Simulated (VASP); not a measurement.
# CoO (P3m1) in VASP: notebook, part 9 of 10

VASP 6.6.1.

## (88) Equation of state, PBE, collinear spin, ferromagnetic start, 11.92 Å³/atom

The input, INCAR:

```
PREC = Accurate
ENCUT = 450
EDIFF = 1E-6
ISMEAR = 0
SIGMA = 0.05
LREAL = False
LASPH = True
NELM = 100
ALGO = Normal
ISIF = 2
LWAVE = False
LCHARG = False
ISPIN = 2
MAGMOM = 2 2 0 0
LORBIT = 11
LMAXMIX = 4
GGA = PE
ADDGRID = False
```

The input, KPOINTS:

```
Automatic mesh
0
Gamma
  7 7 4
```

The input, POSCAR:

```
CoO
1.0
    3.2293076615      0.0000000000      0.0000000000
   -1.6146538308      2.7966624715      0.0000000000
    0.0000000000      0.0000000000      5.2804824801
Co O
2 2
Direct
    0.3333333333      0.6666666667      0.5033624100
    0.0000000000      0.0000000000      0.0034741400
    0.3333333333      0.6666666667      0.8715556000
    0.0000000000      0.0000000000      0.3716088500
```

Run with:

```bash
$ cat potpaw_PBE.64/Co/POTCAR potpaw_PBE.64/O/POTCAR > POTCAR
$ mpirun -np 1 vasp_std > vasp.out
```

Wall time 75 s (1 thread of Intel Xeon Platinum 8375C at 2.90GHz (Ice Lake), shared host); peak memory 0.19 GiB.

These settings aren't checked as converged: the numbers below hold their error.

What came out:

```yaml
Free_energy: -26.6259 eV
Largest_force: 0.287 eV/Å
Band_gap_on_the_k_mesh: none (metal or under the smearing width)
Net_moment: 5.98 μB per cell
Site_moments: Co +2.54; O +0.32 μB
Valence_electrons_inside_the_program's_atomic_spheres: Co 7.92; O 5.00
```

Caveat: the cutoff is under 1.25 times the usual one of these potentials, so pressure, stress and relaxed cells hold a basis-set (Pulay) error; semilocal functionals often make such compounds metallic where correlation or magnetic order opens a gap, which also shifts bond lengths.

## (89) Equation of state, PBE, collinear spin, ferromagnetic start, 11.23 Å³/atom

INCAR, as its differences from that of step 88:

```diff
@@ -3,3 +3,3 @@
 EDIFF = 1E-6
-ISMEAR = 0
+ISMEAR = -5
 SIGMA = 0.05
```

KPOINTS is that of step 88.

The input, POSCAR:

```
CoO
1.0
    3.1653440831      0.0000000000      0.0000000000
   -1.5826720416      2.7412683877      0.0000000000
    0.0000000000      0.0000000000      5.1758908492
Co O
2 2
Direct
    0.3333333333      0.6666666667      0.5033624100
    0.0000000000      0.0000000000      0.0034741400
    0.3333333333      0.6666666667      0.8715556000
    0.0000000000      0.0000000000      0.3716088500
```

Run with:

```bash
$ cat potpaw_PBE.64/Co/POTCAR potpaw_PBE.64/O/POTCAR > POTCAR
$ mpirun -np 1 vasp_std > vasp.out
```

It took 84 s on 1 thread of Intel Xeon Platinum 8375C at 2.90GHz (Ice Lake), shared host; peak memory 0.19 GiB.

The run converged, but some of its settings lie outside the range that counts as converged, so its numbers aren't taken as properties of the crystal.

Results:

```yaml
Free_energy: -26.5900 eV
Largest_force: 0.322 eV/Å
Band_gap_on_the_k_mesh: none (metal or under the smearing width)
Net_moment: 5.90 μB per cell
Site_moments: Co +2.51; O +0.33 μB
Valence_electrons_inside_the_program's_atomic_spheres: Co 8.03; O 5.03
```

Caveat: the cutoff is under 1.25 times the usual one of these potentials, so pressure, stress and relaxed cells hold a basis-set (Pulay) error; semilocal functionals often make such compounds metallic where correlation or magnetic order opens a gap, which also shifts bond lengths; tetrahedron occupations give inexact forces and stress in metals.

## (90) Equation of state, PBE, collinear spin, ferromagnetic start, 11.92 Å³/atom

INCAR is that of step 89.

KPOINTS is that of step 89.

The input, POSCAR:

```
CoO
1.0
    3.2293076615      0.0000000000      0.0000000000
   -1.6146538308      2.7966624715      0.0000000000
    0.0000000000      0.0000000000      5.2804824801
Co O
2 2
Direct
    0.3333333333      0.6666666667      0.5033624100
    0.0000000000      0.0000000000      0.0034741400
    0.3333333333      0.6666666667      0.8715556000
    0.0000000000      0.0000000000      0.3716088500
```

Potentials or basis: VASP PAW PBE potentials, release 64 (Co, O).

Run with:

```bash
$ cat potpaw_PBE.64/Co/POTCAR potpaw_PBE.64/O/POTCAR > POTCAR
$ mpirun -np 1 vasp_std > vasp.out
```

Wall time 76 s (1 thread of Intel Xeon Platinum 8375C at 2.90GHz (Ice Lake), shared host); peak memory 0.19 GiB.

These settings aren't checked as converged: the numbers below hold their error.

Results:

| Property | Result |
| --- | --- |
| Free energy | -26.6253 eV |
| Largest force | 0.282 eV/Å |
| Band gap on the k mesh | none (metal or under the smearing width) |
| Net moment | 6.00 μB per cell |
| Site moments | Co +2.55; O +0.32 μB |
| Valence electrons inside the program's atomic spheres | Co 7.92; O 5.00 |

Caveat: the cutoff is under 1.25 times the usual one of these potentials, so pressure, stress and relaxed cells hold a basis-set (Pulay) error; semilocal functionals often make such compounds metallic where correlation or magnetic order opens a gap, which also shifts bond lengths; tetrahedron occupations give inexact forces and stress in metals.

## (91) Equation of state, PBE, collinear spin, ferromagnetic start, 11.23 Å³/atom

INCAR, as its differences from that of step 90:

```diff
@@ -1,5 +1,5 @@
 PREC = Accurate
-ENCUT = 450
+ENCUT = 550
 EDIFF = 1E-6
-ISMEAR = -5
+ISMEAR = 0
 SIGMA = 0.05
```

KPOINTS is that of step 90.

The input, POSCAR:

```
CoO
1.0
    3.1653440831      0.0000000000      0.0000000000
   -1.5826720416      2.7412683877      0.0000000000
    0.0000000000      0.0000000000      5.1758908492
Co O
2 2
Direct
    0.3333333333      0.6666666667      0.5033624100
    0.0000000000      0.0000000000      0.0034741400
    0.3333333333      0.6666666667      0.8715556000
    0.0000000000      0.0000000000      0.3716088500
```

Run with:

```bash
$ cat potpaw_PBE.64/Co/POTCAR potpaw_PBE.64/O/POTCAR > POTCAR
$ mpirun -np 1 vasp_std > vasp.out
```

Run time: 71 s. Hardware: 1 thread of Intel Xeon Platinum 8375C at 2.90GHz (Ice Lake), shared host; peak memory 0.2 GiB.

The run converged, but some of its settings lie outside the range that counts as converged, so its numbers aren't taken as properties of the crystal.

Results:

| Item | Value |
| --- | --- |
| Free energy | -26.5861 eV |
| Pressure | 5.4 GPa |
| Largest force | 0.320 eV/Å |
| Band gap on the k mesh | none (metal or under the smearing width) |
| Net moment | 5.75 μB per cell |
| Site moments | Co +2.46; O +0.31 μB |
| Valence electrons inside the program's atomic spheres | Co 8.03; O 5.01 |

Caveat: semilocal functionals often make such compounds metallic where correlation or magnetic order opens a gap, which also shifts bond lengths.

## (92) Equation of state, PBE, collinear spin, ferromagnetic start, 11.92 Å³/atom

INCAR is that of step 91.

KPOINTS is that of step 91.

The input, POSCAR:

```
CoO
1.0
    3.2293076615      0.0000000000      0.0000000000
   -1.6146538308      2.7966624715      0.0000000000
    0.0000000000      0.0000000000      5.2804824801
Co O
2 2
Direct
    0.3333333333      0.6666666667      0.5033624100
    0.0000000000      0.0000000000      0.0034741400
    0.3333333333      0.6666666667      0.8715556000
    0.0000000000      0.0000000000      0.3716088500
```

Run with:

```bash
$ cat potpaw_PBE.64/Co/POTCAR potpaw_PBE.64/O/POTCAR > POTCAR
$ mpirun -np 1 vasp_std > vasp.out
```

Wall time 1.9 min (1 thread of Intel Xeon Platinum 8375C at 2.90GHz (Ice Lake), shared host); peak memory 0.22 GiB.

These settings aren't checked as converged: the numbers below hold their error.

Results:

| Item | Value |
| --- | --- |
| Free energy | -26.6190 eV |
| Pressure | -2.0 GPa |
| Largest force | 0.287 eV/Å |
| Band gap on the k mesh | none (metal or under the smearing width) |
| Net moment | 5.98 μB per cell |
| Site moments | Co +2.54; O +0.32 μB |
| Valence electrons inside the program's atomic spheres | Co 7.92; O 4.99 |

Caveat: semilocal functionals often make such compounds metallic where correlation or magnetic order opens a gap, which also shifts bond lengths.

## (93) Equation of state, PBE, collinear spin, ferromagnetic start, 11.23 Å³/atom

INCAR, as its differences from that of step 92:

```diff
@@ -1,2 +1,2 @@
-PREC = Accurate
+PREC = Low
 ENCUT = 550
```

KPOINTS is that of step 92.

The input, POSCAR:

```
CoO
1.0
    3.1653440831      0.0000000000      0.0000000000
   -1.5826720416      2.7412683877      0.0000000000
    0.0000000000      0.0000000000      5.1758908492
Co O
2 2
Direct
    0.3333333333      0.6666666667      0.5033624100
    0.0000000000      0.0000000000      0.0034741400
    0.3333333333      0.6666666667      0.8715556000
    0.0000000000      0.0000000000      0.3716088500
```

Potentials or basis: VASP PAW PBE potentials, release 64 (Co, O).

Run with:

```bash
$ cat potpaw_PBE.64/Co/POTCAR potpaw_PBE.64/O/POTCAR > POTCAR
$ mpirun -np 1 vasp_std > vasp.out
```

Run time: 50 s. Hardware: 1 thread of Intel Xeon Platinum 8375C at 2.90GHz (Ice Lake), shared host; peak memory 0.15 GiB.

The run converged, but some of its settings lie outside the range that counts as converged, so its numbers aren't taken as properties of the crystal.

Results:

```yaml
Free_energy: -26.5904 eV
Pressure: 5.4 GPa
Largest_force: 0.316 eV/Å
Band_gap_on_the_k_mesh: none (metal or under the smearing width)
Net_moment: 5.75 μB per cell
Site_moments: Co +2.46; O +0.31 μB
Valence_electrons_inside_the_program's_atomic_spheres: Co 8.03; O 5.01
```

Caveat: semilocal functionals often make such compounds metallic where correlation or magnetic order opens a gap, which also shifts bond lengths.

## (94) Equation of state, PBE, collinear spin, ferromagnetic start, 11.92 Å³/atom

INCAR is that of step 93.

KPOINTS is that of step 93.

The input, POSCAR:

```
CoO
1.0
    3.2293076615      0.0000000000      0.0000000000
   -1.6146538308      2.7966624715      0.0000000000
    0.0000000000      0.0000000000      5.2804824801
Co O
2 2
Direct
    0.3333333333      0.6666666667      0.5033624100
    0.0000000000      0.0000000000      0.0034741400
    0.3333333333      0.6666666667      0.8715556000
    0.0000000000      0.0000000000      0.3716088500
```

Run with:

```bash
$ cat potpaw_PBE.64/Co/POTCAR potpaw_PBE.64/O/POTCAR > POTCAR
$ mpirun -np 1 vasp_std > vasp.out
```

Run time: 66 s. Hardware: 1 thread of Intel Xeon Platinum 8375C at 2.90GHz (Ice Lake), shared host; peak memory 0.15 GiB.

These settings aren't checked as converged: the numbers below hold their error.

What came out:

* Free energy: -26.6237 eV
* Pressure: -2.0 GPa
* Largest force: 0.290 eV/Å
* Band gap on the k mesh: none (metal or under the smearing width)
* Net moment: 5.98 μB per cell
* Site moments: Co +2.54; O +0.32 μB
* Valence electrons inside the program's atomic spheres: Co 7.92; O 4.99

Caveat: semilocal functionals often make such compounds metallic where correlation or magnetic order opens a gap, which also shifts bond lengths.

## (95) Equation of state, PBE, collinear spin, ferromagnetic start, 11.23 Å³/atom

INCAR, as its differences from that of step 94:

```diff
@@ -1,2 +1,2 @@
-PREC = Low
+PREC = Normal
 ENCUT = 550
```

KPOINTS is that of step 94.

The input, POSCAR:

```
CoO
1.0
    3.1653440831      0.0000000000      0.0000000000
   -1.5826720416      2.7412683877      0.0000000000
    0.0000000000      0.0000000000      5.1758908492
Co O
2 2
Direct
    0.3333333333      0.6666666667      0.5033624100
    0.0000000000      0.0000000000      0.0034741400
    0.3333333333      0.6666666667      0.8715556000
    0.0000000000      0.0000000000      0.3716088500
```

Run with:

```bash
$ cat potpaw_PBE.64/Co/POTCAR potpaw_PBE.64/O/POTCAR > POTCAR
$ mpirun -np 1 vasp_std > vasp.out
```

It took 46 s on 1 thread of Intel Xeon Platinum 8375C at 2.90GHz (Ice Lake), shared host; peak memory 0.16 GiB.

These settings aren't checked as converged: the numbers below hold their error.

What came out:

```
Free energy                                           : -26.5863 eV
Pressure                                              : 5.4 GPa
Largest force                                         : 0.320 eV/Å
Band gap on the k mesh                                : none (metal or under the smearing width)
Net moment                                            : 5.75 μB per cell
Site moments                                          : Co +2.46; O +0.31 μB
Valence electrons inside the program's atomic spheres : Co 8.03; O 5.01
```

Caveat: semilocal functionals often make such compounds metallic where correlation or magnetic order opens a gap, which also shifts bond lengths.

## (96) Equation of state, PBE, collinear spin, ferromagnetic start, 11.92 Å³/atom

INCAR is that of step 95.

KPOINTS is that of step 95.

The input, POSCAR:

```
CoO
1.0
    3.2293076615      0.0000000000      0.0000000000
   -1.6146538308      2.7966624715      0.0000000000
    0.0000000000      0.0000000000      5.2804824801
Co O
2 2
Direct
    0.3333333333      0.6666666667      0.5033624100
    0.0000000000      0.0000000000      0.0034741400
    0.3333333333      0.6666666667      0.8715556000
    0.0000000000      0.0000000000      0.3716088500
```

Potentials or basis: VASP PAW PBE potentials, release 64 (Co, O).

Run with:

```bash
$ cat potpaw_PBE.64/Co/POTCAR potpaw_PBE.64/O/POTCAR > POTCAR
$ mpirun -np 1 vasp_std > vasp.out
```

Run time: 53 s. Hardware: 1 thread of Intel Xeon Platinum 8375C at 2.90GHz (Ice Lake), shared host; peak memory 0.17 GiB.

The run converged, but some of its settings lie outside the range that counts as converged, so its numbers aren't taken as properties of the crystal.

What came out:

| Property | Result |
| --- | --- |
| Free energy | -26.6191 eV |
| Pressure | -2.0 GPa |
| Largest force | 0.287 eV/Å |
| Band gap on the k mesh | none (metal or under the smearing width) |
| Net moment | 5.98 μB per cell |
| Site moments | Co +2.54; O +0.32 μB |
| Valence electrons inside the program's atomic spheres | Co 7.92; O 4.99 |

Caveat: semilocal functionals often make such compounds metallic where correlation or magnetic order opens a gap, which also shifts bond lengths.

## (97) Equation of state, PBE, collinear spin, ferromagnetic start, 11.23 Å³/atom

INCAR, as its differences from that of step 96:

```diff
@@ -1,2 +1,2 @@
-PREC = Normal
+PREC = Accurate
 ENCUT = 550
@@ -5,3 +5,3 @@
 SIGMA = 0.05
-LREAL = False
+LREAL = Auto
 LASPH = True
```

KPOINTS is that of step 96.

The input, POSCAR:

```
CoO
1.0
    3.1653440831      0.0000000000      0.0000000000
   -1.5826720416      2.7412683877      0.0000000000
    0.0000000000      0.0000000000      5.1758908492
Co O
2 2
Direct
    0.3333333333      0.6666666667      0.5033624100
    0.0000000000      0.0000000000      0.0034741400
    0.3333333333      0.6666666667      0.8715556000
    0.0000000000      0.0000000000      0.3716088500
```

Run with:

```bash
$ cat potpaw_PBE.64/Co/POTCAR potpaw_PBE.64/O/POTCAR > POTCAR
$ mpirun -np 1 vasp_std > vasp.out
```

Run time: 1.8 min. Hardware: 1 thread of Intel Xeon Platinum 8375C at 2.90GHz (Ice Lake), shared host; peak memory 0.19 GiB.

These settings aren't checked as converged: the numbers below hold their error.

What came out:

| Quantity | Value |
| --- | --- |
| Free energy | -26.5872 eV |
| Pressure | 5.4 GPa |
| Largest force | 0.333 eV/Å |
| Band gap on the k mesh | none (metal or under the smearing width) |
| Net moment | 5.75 μB per cell |
| Site moments | Co +2.46; O +0.31 μB |
| Valence electrons inside the program's atomic spheres | Co 8.03; O 5.01 |

Caveat: semilocal functionals often make such compounds metallic where correlation or magnetic order opens a gap, which also shifts bond lengths.

## (98) Equation of state, PBE, collinear spin, ferromagnetic start, 11.92 Å³/atom

INCAR is that of step 97.

KPOINTS is that of step 97.

The input, POSCAR:

```
CoO
1.0
    3.2293076615      0.0000000000      0.0000000000
   -1.6146538308      2.7966624715      0.0000000000
    0.0000000000      0.0000000000      5.2804824801
Co O
2 2
Direct
    0.3333333333      0.6666666667      0.5033624100
    0.0000000000      0.0000000000      0.0034741400
    0.3333333333      0.6666666667      0.8715556000
    0.0000000000      0.0000000000      0.3716088500
```

Run with:

```bash
$ cat potpaw_PBE.64/Co/POTCAR potpaw_PBE.64/O/POTCAR > POTCAR
$ mpirun -np 1 vasp_std > vasp.out
```

Wall time 2.7 min (1 thread of Intel Xeon Platinum 8375C at 2.90GHz (Ice Lake), shared host); peak memory 0.22 GiB.

The run converged, but some of its settings lie outside the range that counts as converged, so its numbers aren't taken as properties of the crystal.

What came out:

- Free energy: -26.6199 eV
- Pressure: -2.0 GPa
- Largest force: 0.285 eV/Å
- Band gap on the k mesh: none (metal or under the smearing width)
- Net moment: 5.98 μB per cell
- Site moments: Co +2.54; O +0.32 μB
- Valence electrons inside the program's atomic spheres: Co 7.92; O 4.99

Caveat: semilocal functionals often make such compounds metallic where correlation or magnetic order opens a gap, which also shifts bond lengths.

## (99) Equation of state, PBE, collinear spin, ferromagnetic start, 11.23 Å³/atom

INCAR, as its differences from that of step 98:

```diff
@@ -2,6 +2,6 @@
 ENCUT = 550
-EDIFF = 1E-6
+EDIFF = 1E-4
 ISMEAR = 0
 SIGMA = 0.05
-LREAL = Auto
+LREAL = False
 LASPH = True
```

KPOINTS is that of step 98.

The input, POSCAR:

```
CoO
1.0
    3.1653440831      0.0000000000      0.0000000000
   -1.5826720416      2.7412683877      0.0000000000
    0.0000000000      0.0000000000      5.1758908492
Co O
2 2
Direct
    0.3333333333      0.6666666667      0.5033624100
    0.0000000000      0.0000000000      0.0034741400
    0.3333333333      0.6666666667      0.8715556000
    0.0000000000      0.0000000000      0.3716088500
```

Potentials or basis: VASP PAW PBE potentials, release 64 (Co, O).

Run with:

```bash
$ cat potpaw_PBE.64/Co/POTCAR potpaw_PBE.64/O/POTCAR > POTCAR
$ mpirun -np 1 vasp_std > vasp.out
```

Run time: 47 s. Hardware: 1 thread of Intel Xeon Platinum 8375C at 2.90GHz (Ice Lake), shared host; peak memory 0.2 GiB.

These settings aren't checked as converged: the numbers below hold their error.

What came out:

```
Free energy                                           : -26.5861 eV
Pressure                                              : 5.6 GPa
Largest force                                         : 0.317 eV/Å
Band gap on the k mesh                                : none (metal or under the smearing width)
Net moment                                            : 5.74 μB per cell
Site moments                                          : Co +2.45; O +0.31 μB
Valence electrons inside the program's atomic spheres : Co 8.03; O 5.01
```

Caveat: semilocal functionals often make such compounds metallic where correlation or magnetic order opens a gap, which also shifts bond lengths.

## (100) Equation of state, PBE, collinear spin, ferromagnetic start, 11.92 Å³/atom

INCAR is that of step 99.

KPOINTS is that of step 99.

The input, POSCAR:

```
CoO
1.0
    3.2293076615      0.0000000000      0.0000000000
   -1.6146538308      2.7966624715      0.0000000000
    0.0000000000      0.0000000000      5.2804824801
Co O
2 2
Direct
    0.3333333333      0.6666666667      0.5033624100
    0.0000000000      0.0000000000      0.0034741400
    0.3333333333      0.6666666667      0.8715556000
    0.0000000000      0.0000000000      0.3716088500
```

Run with:

```bash
$ cat potpaw_PBE.64/Co/POTCAR potpaw_PBE.64/O/POTCAR > POTCAR
$ mpirun -np 1 vasp_std > vasp.out
```

It took 76 s on 1 thread of Intel Xeon Platinum 8375C at 2.90GHz (Ice Lake), shared host; peak memory 0.22 GiB.

These settings aren't checked as converged: the numbers below hold their error.

What came out:

```yaml
Free_energy: -26.6188 eV
Pressure: -2.9 GPa
Largest_force: 0.282 eV/Å
Band_gap_on_the_k_mesh: none (metal or under the smearing width)
Net_moment: 5.95 μB per cell
Site_moments: Co +2.54; O +0.32 μB
Valence_electrons_inside_the_program's_atomic_spheres: Co 7.92; O 4.99
```

Caveat: semilocal functionals often make such compounds metallic where correlation or magnetic order opens a gap, which also shifts bond lengths.

## (101) Equation of state, PBE, collinear spin, ferromagnetic start, 11.23 Å³/atom

INCAR, as its differences from that of step 100:

```diff
@@ -1,4 +1,4 @@
 PREC = Accurate
-ENCUT = 550
-EDIFF = 1E-4
+ENCUT = 450
+EDIFF = 1E-6
 ISMEAR = 0
```

The input, KPOINTS:

```
Automatic mesh
0
Gamma
  8 8 5
```

The input, POSCAR:

```
CoO
1.0
    3.1653440831      0.0000000000      0.0000000000
   -1.5826720416      2.7412683877      0.0000000000
    0.0000000000      0.0000000000      5.1758908492
Co O
2 2
Direct
    0.3333333333      0.6666666667      0.5033624100
    0.0000000000      0.0000000000      0.0034741400
    0.3333333333      0.6666666667      0.8715556000
    0.0000000000      0.0000000000      0.3716088500
```

Run with:

```bash
$ cat potpaw_PBE.64/Co/POTCAR potpaw_PBE.64/O/POTCAR > POTCAR
$ mpirun -np 1 vasp_std > vasp.out
```

Run time: 75 s. Hardware: 1 thread of Intel Xeon Platinum 8375C at 2.90GHz (Ice Lake), shared host; peak memory 0.19 GiB.

The run converged, but some of its settings lie outside the range that counts as converged, so its numbers aren't taken as properties of the crystal.

Results:

```yaml
Free_energy: -26.5895 eV
Largest_force: 0.337 eV/Å
Band_gap_on_the_k_mesh: none (metal or under the smearing width)
Net_moment: 5.78 μB per cell
Site_moments: Co +2.46; O +0.31 μB
Valence_electrons_inside_the_program's_atomic_spheres: Co 8.03; O 5.02
```

Caveat: the cutoff is under 1.25 times the usual one of these potentials, so pressure, stress and relaxed cells hold a basis-set (Pulay) error; semilocal functionals often make such compounds metallic where correlation or magnetic order opens a gap, which also shifts bond lengths.

[end of part 9 of 10]
